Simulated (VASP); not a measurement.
# Ag3As (I4/mmm) in VASP: further runs

Ag3As is run at these levels: PBEsol; tasks: single point.

Program: VASP 6.6.1. These are calculated values, not measurements. Logs are shortened: lines on timing, memory, paths and dates and some standing lists are left out, and cuts for length are marked.

**1. The cell of the first run**

Symmetry: I4/mmm, No. 139, tetragonal system. Conventional cell: a = 4.204 Å, b = 4.204 Å, c = 8.351 Å, α = 90.00°, β = 90.00°, γ = 90.00°. Within 3.9 Å of Ag (site symmetry -4m2) lie 8 Ag at 2.96 to 2.97 Å and 4 As at 2.96 Å. Within 3.9 Å of Ag (site symmetry 4/mmm) lie 8 Ag at 2.96 Å and 4 As at 2.97 Å. Within 3.9 Å of As (site symmetry 4/mmm) lie 12 Ag at 2.96 to 2.97 Å.

**2. Single point, PBEsol**

Input file INCAR:

```
SYSTEM = Ag3As
  ALGO = Normal
  EDIFF = 1E-7
  ENCUT = 520
  GGA = PS
  ISIF = 2
  ISMEAR = 1
  LASPH = .True.
  LCHARG = .True.
  LELF = .True.
  LREAL = .False.
  LVHAR = .True.
  LWAVE = .False.
  NBANDS = 27
  NELM = 100
  PREC = Accurate
  SIGMA = 0.1
```

Input file KPOINTS:

```
k-points
0
Gamma
  9 9 9
  0 0 0
```

Input file POSCAR:

```
Ag3As
1.0
   -2.1017580000      2.1017580000      4.1752540000
    2.1017580000     -2.1017580000      4.1752540000
    2.1017580000      2.1017580000     -4.1752540000
Ag As
3 1
Direct
    0.7500000000      0.2500000000      0.5000000000
    0.2500000000      0.7500000000      0.5000000000
    0.5000000000      0.5000000000      0.0000000000
    0.0000000000      0.0000000000      0.0000000000
```

Potentials or basis: VASP PAW PBE potentials, release 64 (Ag, As).

On the command line:

```bash
$ cat potpaw_PBE.64/Ag/POTCAR potpaw_PBE.64/As/POTCAR > POTCAR
$ mpirun -np 1 vasp_std > vasp.out
```

OUTCAR:

```text
SYSTEM = Ag3As
   EDIFF = 1E-7
   ENCUT = 520
   GGA = PS
   ISIF = 2
   ISMEAR = 1
   LASPH = .True.
   LREAL = .False.
   NELM = 100
   PREC = Accurate

 ion  position               nearest neighbor table
   1  0.750  0.250  0.500-   3 2.96   4 2.96   3 2.96   4 2.96   3 2.96   4 2.96   3 2.96   4 2.96
                             2 2.97   2 2.97   2 2.97   2 2.97
   2  0.250  0.750  0.500-   4 2.96   3 2.96   3 2.96   4 2.96   3 2.96   4 2.96   4 2.96   3 2.96
                             1 2.97   1 2.97   1 2.97   1 2.97
   3  0.500  0.500  0.000-   2 2.96   1 2.96   1 2.96   2 2.96   1 2.96   2 2.96   2 2.96   1 2.96
                             4 2.97   4 2.97   4 2.97   4 2.97
   4  0.000  0.000  0.000-   1 2.96   2 2.96   1 2.96   2 2.96   1 2.96   2 2.96   1 2.96   2 2.96
                             3 2.97   3 2.97   3 2.97   3 2.97

  LATTYP: Found a body centered tetragonal cell.
 ALAT       =     4.2035160000
 C/A-ratio  =     1.9865531617

  Lattice vectors:

 A1 = (  -2.1017580000,   2.1017580000,   4.1752540000)
 A2 = (   2.1017580000,  -2.1017580000,   4.1752540000)
 A3 = (   2.1017580000,   2.1017580000,  -4.1752540000)

Analysis of symmetry for initial positions (statically):
=====================================================================
 Subroutine PRICEL returns:
 Original cell was already a primitive cell.

 Routine SETGRP: Setting up the symmetry group for a
 body centered tetragonal supercell.

 Subroutine GETGRP returns: Found 16 space group operations
 (whereof 16 operations were pure point group operations)
 out of a pool of 16 trial point group operations.

The static configuration has the point symmetry D_4h.

Analysis of symmetry for dynamics (positions and initial velocities):
=====================================================================
 Subroutine PRICEL returns:
 Original cell was already a primitive cell.

 Routine SETGRP: Setting up the symmetry group for a
 body centered tetragonal supercell.

 Subroutine GETGRP returns: Found 16 space group operations
 (whereof 16 operations were pure point group operations)
 out of a pool of 16 trial point group operations.

The dynamic configuration has the point symmetry D_4h.

 Subroutine INISYM returns: Found 16 space group operations
 (whereof 16 operations are pure point group operations),
 and found     1 'primitive' translations

----------------------------------------------------------------------------------------

                                     Primitive cell

  volume of cell :      73.7748

  direct lattice vectors                    reciprocal lattice vectors
    -2.101758000  2.101758000  4.175254000     0.000000000  0.237896085  0.119753193
     2.101758000 -2.101758000  4.175254000     0.237896085  0.000000000  0.119753193
     2.101758000  2.101758000 -4.175254000     0.237896085  0.237896085  0.000000000

  length of vectors
     5.125184811  5.125184811  5.125184811     0.266336957  0.266336957  0.336435870

  position of ions in fractional coordinates (direct lattice)
     0.750000000  0.250000000  0.500000000
     0.250000000  0.750000000  0.500000000
     0.500000000  0.500000000  0.000000000
     0.000000000  0.000000000  0.000000000

  ion indices of the primitive-cell ions
   primitive index   ion index
                 1           1
                 2           2
                 3           3
                 4           4

----------------------------------------------------------------------------------------

 KPOINTS: k-points

Automatic generation of k-mesh.
 Grid dimensions read from file:
 generate k-points for:    9    9    9

 Generating k-lattice:

  Cartesian coordinates                     Fractional coordinates (reciprocal lattice)
     0.000000000  0.026432898  0.013305910     0.111111111  0.000000000 -0.000000000
     0.026432898  0.000000000  0.013305910     0.000000000  0.111111111 -0.000000000
     0.026432898  0.026432898  0.000000000     0.000000000  0.000000000  0.111111111

  Length of vectors
     0.029592995  0.029592995  0.037381763

  Shift w.r.t. Gamma in fractional coordinates (k-lattice)
     0.000000000  0.000000000  0.000000000

 Subroutine IBZKPT returns following result:
 ===========================================

 Found     75 irreducible k-points:

 Following reciprocal coordinates:
            Coordinates               Weight
  0.000000  0.000000  0.000000      1.000000
  0.111111  0.000000 -0.000000      8.000000
  0.222222 -0.000000  0.000000      8.000000
  0.333333  0.000000 -0.000000      8.000000
  0.444444 -0.000000  0.000000      8.000000
  0.111111  0.111111 -0.000000      8.000000
[... 16 lines left out ...]
 -0.333333  0.333333  0.000000      4.000000
  0.444444  0.444444  0.000000      8.000000
 [... further k-points ...]
   k-points           NKPTS =     75   k-points in BZ     NKDIM =     75   number of bands    NBANDS=     27
   number of dos      NEDOS =    301   number of ions     NIONS =      4
   total plane-waves  NPLWV =  64000
   dimension x,y,z NGX =    40 NGY =   40 NGZ =   40
   dimension x,y,z NGXF=    80 NGYF=   80 NGZF=   80
   ions per type =               3   1
   NGX,Y,Z   is equivalent  to a cutoff of  12.97, 12.97, 12.97 a.u.
   NGXF,Y,Z  is equivalent  to a cutoff of  25.95, 25.95, 25.95 a.u.
 SYSTEM =  Ag3As
   PREC   = accura    normal or accurate (medium, high low for compatibility)
   ISTART =      0    job   : 0-new  1-cont  2-samecut
   ICHARG =      2    charge: 1-file 2-atom 10-const
   ISPIN  =      1    spin polarized calculation?
   LNONCOLLINEAR =      F non collinear calculations
   LSORBIT =      F    spin-orbit coupling
   LASPH  =      T    aspherical Exc in radial PAW
   ENCUT  =  520.0 eV  38.22 Ry    6.18 a.u.   9.53  9.53  9.53*2*pi/ulx,y,z
   NELM   =    100;   NELMIN=  2; NELMDL= -5     # of ELM steps
   EDIFF  = 0.1E-06   stopping-criterion for ELM
   LREAL  =      F    real-space projection
   EDIFFG = 0.1E-05   stopping-criterion for IOM
   NSW    =      0    number of steps for IOM
   IBRION =     -1    ionic relax: 0-MD 1-quasi-New 2-CG
   NFREE  =      0    steps in history (QN), initial steepest desc. (CG)
   ISIF   =      2    stress and relaxation
   ISYM   =      2    0-nonsym 1-usesym 2-fastsym
   POTIM  = 0.5000    time-step for ionic-motion
   TEBEG  =    0.0;   TEEND  =   0.0 temperature during run
   PSTRESS=    0.0 pullay stress
   NELECT =      38.0000    total number of electrons
   NUPDOWN=      -1.0000    fix difference up-down
   EMIN   =  10.00;   EMAX   =-10.00  energy-range for DOS
   EFERMI =   0.00;   METHOD = LEGACY
   ISMEAR =     1;   SIGMA  =   0.10  broadening in eV -4-tet -1-fermi 0-gaus
   EFERMI_NEDOS =   21; number of points for ismear=-14 and -15
   IALGO  =     38    algorithm
   IMIX   =      4    mixing-type and parameters
     AMIX     =   0.40;   BMIX     =  1.00
     AMIX_MAG =   1.60;   BMIX_MAG =  1.00
  volume/ion in A,a.u.               =      18.44       124.46
  Fermi-wavevector in a.u.,A,eV,Ry     =   1.312300  2.479888 23.431033  1.722132
  Thomas-Fermi vector in A             =   2.442702
   LORBIT       =      0    0 simple, 1 ext, 2 COOP (PROOUT), +10 PAW based schemes
   GGA     = PS    functional components
   LHFCALC =     F    Hartree Fock is set to
   AEXX    =    0.0000 exact exchange contribution
   IVDW    =     0    specifies the selected vdW correction
   LEPSILON=     F    determine dielectric tensor
   LRPA    =     F    only Hartree local field effects (RPA)
 non-spin polarized calculation
 Methfessel and Paxton  Order N= 1 SIGMA  =   0.10
  energy-cutoff  :      520.00
  volume of cell :       73.77
 maximum number of plane-waves:      2007
 NGX is ok and might be reduce to    40
   NGX = 19   NGY = 19   NGZ = 19

 number of electron      38.0000000 magnetization

 Free energy of the ion-electron system (eV)
  ---------------------------------------------------
  ext. energy  EPLUGINS =         0.00000000
  ---------------------------------------------------
  free energy    TOTEN  =       -14.58080007 eV

  energy without entropy =      -14.58087038  energy(sigma->0) =      -14.58082351

 E-fermi :   7.3023     XC(G=0): -11.7095

 val. band max:        7.2878354300   @ k =  -0.1111  -0.2222   0.1111
 cond. band min:       7.3165600179   @ k =  -0.1111   0.4444   0.1111
 fundamental gap:      0.0287245879
 Fermi energy:         7.3023346374

 k-point     1 :       0.0000    0.0000    0.0000
  band No.  band energies     occupation
      1      -4.4968      2.00000
      2       1.2833      2.00000
      3       1.3644      2.00000
      4       1.5366      2.00000
      5       1.7929      2.00000
      6       1.7929      2.00000
[... 19 lines left out ...]
     26      13.2408      0.00000
     27      15.6559      0.00000

 k-point     2 :       0.1111    0.0000   -0.0000
  band No.  band energies     occupation
      1      -4.4195      2.00000
      2       1.2303      2.00000
      3       1.5172      2.00000
      4       1.5284      2.00000
      5       1.6931      2.00000
      6       1.8242      2.00000
[... 19 lines left out ...]
     26      14.3944      0.00000
     27      15.1280      0.00000

 k-point     3 :       0.2222   -0.0000    0.0000
  band No.  band energies     occupation
      1      -4.2107      2.00000
      2       1.2278      2.00000
      3       1.5179      2.00000
      4       1.5308      2.00000
      5       1.7791      2.00000
      6       1.8857      2.00000
[... 19 lines left out ...]
     26      14.2918      0.00000
     27      15.1854      0.00000

 k-point     4 :       0.3333    0.0000   -0.0000
  band No.  band energies     occupation
      1      -3.9453      2.00000
      2       1.1076      2.00000
      3       1.4881      2.00000
      4       1.5607      2.00000
      5       1.8887      2.00000
      6       1.9468      2.00000
[... 19 lines left out ...]
     26      15.0190      0.00000
     27      16.0676      0.00000

 k-point     5 :       0.4444   -0.0000    0.0000
  band No.  band energies     occupation
      1      -3.7505      2.00000
      2       0.8821      2.00000
      3       1.5543      2.00000
      4       1.5914      2.00000
      5       1.8435      2.00000
      6       2.0002      2.00000
[... 19 lines left out ...]
     26      15.3964      0.00000
     27      16.7342      0.00000

 k-point     6 :       0.1111    0.1111   -0.0000
  band No.  band energies     occupation
      1      -4.3223      2.00000
      2       1.1302      2.00000
      3       1.4558      2.00000
      4       1.6589      2.00000
      5       1.7603      2.00000
      6       1.8221      2.00000
[... 444 lines left out ...]
      1      -3.6054      2.00000
      2       1.3546      2.00000
      3       1.3829      2.00000
      4       1.7944      2.00000
      5       2.0370      2.00000
      6       2.1662      2.00000
[... 19 lines left out ...]
     26      15.2310      0.00000
     27      17.9768      0.00000

 k-point    22 :      -0.4444    0.3333   -0.0000
  band No.  band energies     occupation
      1      -3.6431      2.00000
      2       1.0372      2.00000
      3       1.5796      2.00000
      4       1.9132      2.00000
      5       2.0379      2.00000
      6       2.1209      2.00000
[... 19 lines left out ...]
     26      15.3619      0.00000
     27      17.7156      0.00000

 k-point    23 :      -0.3333    0.3333    0.0000
  band No.  band energies     occupation
      1      -3.7474      2.00000
      2       0.8372      2.00000
      3       1.8503      2.00000
      4       1.8973      2.00000
      5       1.9230      2.00000
      6       2.1581      2.00000
[... 19 lines left out ...]
     26      15.6737      0.00000
     27      17.3440      0.00000

 k-point    24 :       0.4444    0.4444    0.0000
  band No.  band energies     occupation
      1      -3.5790      2.00000
      2       1.3951      2.00000
      3       1.4352      2.00000
      4       1.7709      2.00000
      5       2.0501      2.00000
      6       2.1695      2.00000
[... 19 lines left out ...]
     26      15.9417      0.00000
     27      18.4312      0.00000

 [... further k-points ...]
[... 5 lines left out ...]
  --------------------------------------------------------------------------------------
  -------------------------------------------------------------------------------------
  Total       -3.2008072     -3.2008072     -2.8585633      0.0000000      0.0000000      0.0000000
  in kB      -69.5123207    -69.5123207    -62.0797685      0.0000000      0.0000000      0.0000000
  external PRESSURE =     -67.0348033 kB  Pullay stress =       0.0000000 kB

 VOLUME and BASIS-vectors are now :
 -----------------------------------------------------------------------------
  energy-cutoff  :      520.00
  volume of cell :       73.77
      direct lattice vectors                 reciprocal lattice vectors
    -2.101758000  2.101758000  4.175254000     0.000000000  0.237896085  0.119753193
     2.101758000 -2.101758000  4.175254000     0.237896085  0.000000000  0.119753193
     2.101758000  2.101758000 -4.175254000     0.237896085  0.237896085  0.000000000

 POSITION                                       TOTAL-FORCE (eV/Angst)
 -----------------------------------------------------------------------------------
      0.00000      2.10176      2.08763         0.000000     -0.000000     -0.000000
      2.10176      0.00000      2.08763         0.000000      0.000000     -0.000000
      0.00000      0.00000      4.17525        -0.000000     -0.000000      0.000000
      0.00000      0.00000      0.00000        -0.000000     -0.000000      0.000000
 -----------------------------------------------------------------------------------
    total drift:                               -0.000000     -0.000000      0.000000

  FREE ENERGIE OF THE ION-ELECTRON SYSTEM (eV)
  ---------------------------------------------------
  free  energy   TOTEN  =       -14.5808000716 eV

  energy  without entropy=      -14.5808703845  energy(sigma->0) =      -14.58082351
```

It took 5.5 min on 1 thread of Intel Xeon 8259CL, shared host; peak memory 0.32 GiB.

Results:

```yaml
Free_energy: -14.5808 eV
Pressure: -6.7 GPa
Band_gap_on_the_k_mesh: zero (bands 19 and 20 overlap by 1.48 eV)
```

Stress tensor (GPa, compression positive):
```
-6.95  0.00  0.00
 0.00 -6.95  0.00
 0.00  0.00 -6.21
```

Caveat: the cell stands under tension; the PAW data sets were made with another functional, which shifts forces and pressure a little.

**3. Single point, PBEsol**

Input file INCAR:

```
SYSTEM = Ag3As
  PREC = Accurate
  ENCUT = 520
  EDIFF = 1E-6
  ISMEAR = 1
  SIGMA = 0.05
  LREAL = .False.
  LASPH = .True.
  NELM = 80
  ALGO = Normal
  ISIF = 2
  LWAVE = .False.
  LCHARG = .True.
  GGA = PS
  LELF = .True.
  LVHAR = .True.
  NBANDS = 27
```

Input file KPOINTS:

```
Automatic mesh
0
Gamma
  9 9 9
  0 0 0
```

POSCAR is that of step 2.

Potentials or basis: VASP PAW PBE potentials, release 64 (Ag, As).

On the command line:

```bash
$ cat potpaw_PBE.64/Ag/POTCAR potpaw_PBE.64/As/POTCAR > POTCAR
$ mpirun -np 1 vasp_std > vasp.out
```

Run time: 4.8 min. Hardware: 1 thread of Intel Xeon 8259CL, shared host; peak memory 0.32 GiB.

Results (log left out):

```yaml
Free_energy: -14.5807 eV
Pressure: -6.7 GPa
Band_gap_on_the_k_mesh: zero (bands 19 and 20 overlap by 1.48 eV)
```

Stress tensor (GPa, compression positive):
```
-6.90  0.00  0.00
 0.00 -6.90  0.00
 0.00  0.00 -6.21
```

Levels at points of the mesh, in eV from the Fermi level:
| k point | band 17 | band 18 | band 19 | band 20 | band 21 | band 22 |
| --- | --- | --- | --- | --- | --- | --- |
| (0.00, 0.00, 0.00) | -2.35 | -1.77 | 0.07 | 0.07 | 3.95 | 3.95 |

Caveat: the cell stands under tension; the PAW data sets were made with another functional, which shifts forces and pressure a little.

The gap in the log of VASP goes by the Fermi energy; the results here count the filled bands.